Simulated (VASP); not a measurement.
The system is ZrOs.

```
Zr Os
1.0
     3.26300    0.00000    0.00000
     0.00000    3.26300    0.00000
     0.00000    0.00000    3.26300
Zr Os
1 1
Direct
  0.50000 0.50000 0.50000
  0.00000 0.00000 0.00000
```


- Program: VASP 6.6.1
- Task: relaxation of cell and atoms
- Functional: PBEsol
- Potentials or basis: VASP PAW PBE potentials, release 64 (Zr_sv, Os)
- Cutoff: 600 eV
- k mesh: 10 × 10 × 10
- Occupations: fermi-dirac, width 0.05 eV
- Spin: no spin polarisation

At the start: pressure -3.3 GPa; volume 17.37 Å³/atom.

Question: How do energy, volume and symmetry change on relaxing?

Answer: Over 3 steps the energy falls by 2.7 meV/atom and the volume is 17.12 Å³/atom (-1.5 %); space group Pm-3m (No. 221, to 0.05 Å).

Step by step:
```
step  energy change (eV)  largest force (eV/Å)  pressure (GPa)  volume (Å³)
   1              0.0000                0.0000           -3.28        34.74
   2              0.0294                0.0000            9.23        32.98
   3             -0.0054                0.0000           -0.04        34.24
```

Final structure:
```
CELL_PARAMETERS angstrom
3.24712 0.00000 0.00000
0.00000 3.24712 0.00000
0.00000 0.00000 3.24712
ATOMIC_POSITIONS crystal
Zr 0.50000 0.50000 0.50000
Os 0.00000 0.00000 0.00000
```

Caveat: the PAW data sets were made with another functional, which shifts forces and pressure a little.

Time and hardware: the PBEsol cell relaxation behind this (2 atoms in its input) took 78 s (wall time) on one MPI rank of Intel Xeon 6975P-C (Granite Rapids). Command: `mpirun -np 1 vasp_std > vasp.out`. The host was shared with other jobs, which can slow a run.
